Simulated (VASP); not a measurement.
# GaGe3: single point with PBE

GaGe3:

```xyz
4
Lattice="4.2152 0.0000 0.0000 0.0000 4.2152 0.0000 0.0000 0.0000 4.2152" Properties=species:S:1:pos:R:3 pbc="T T T"
Ga    0.0000    0.0000    0.0000
Ge    0.0000    2.1076    2.1076
Ge    2.1076    0.0000    2.1076
Ge    2.1076    2.1076    0.0000
```

The cell comes from a database or a generator and needn't be the stable form of this composition.


```yaml
Program: VASP 6.6.1
Task: single point
Functional: PBE
Potentials_or_basis: VASP PAW PBE potentials, release 64 (Ga_d, Ge_d)
Cutoff: 520 eV
k_mesh: 10 × 10 × 10
Occupations: gaussian, width 0.1 eV
Spin: no spin polarisation
Dipole_correction: no
Further_INCAR_settings: ALGO = Fast; EDIFF = 1e-06; NBANDS = 36
```

| Quantity | Value |
| --- | --- |
| Pressure | 2.3 GPa |
| Band gap on the k mesh | none (metal or under the smearing width) |

Levels at points of the mesh, in eV from the Fermi level:
```csv
k point,band 26,band 27,band 28,band 29,band 30,band 31
"(0.00, 0.00, 0.00)",-4.04,-3.37,2.63,2.63,2.63,3.58
"(0.50, 0.00, 0.00)",-2.09,-1.50,-1.50,-0.17,0.09,4.64
"(0.50, 0.50, 0.00)",-0.19,-0.19,-0.04,0.14,0.14,0.70
"(0.50, 0.50, 0.50)",-5.21,-5.21,-5.21,6.88,6.88,6.93
```

It took 48 s on 1 thread of Intel(R) Xeon(R) 6975P-C (Granite Rapids), on a shared host, peak memory 0.25 GiB.
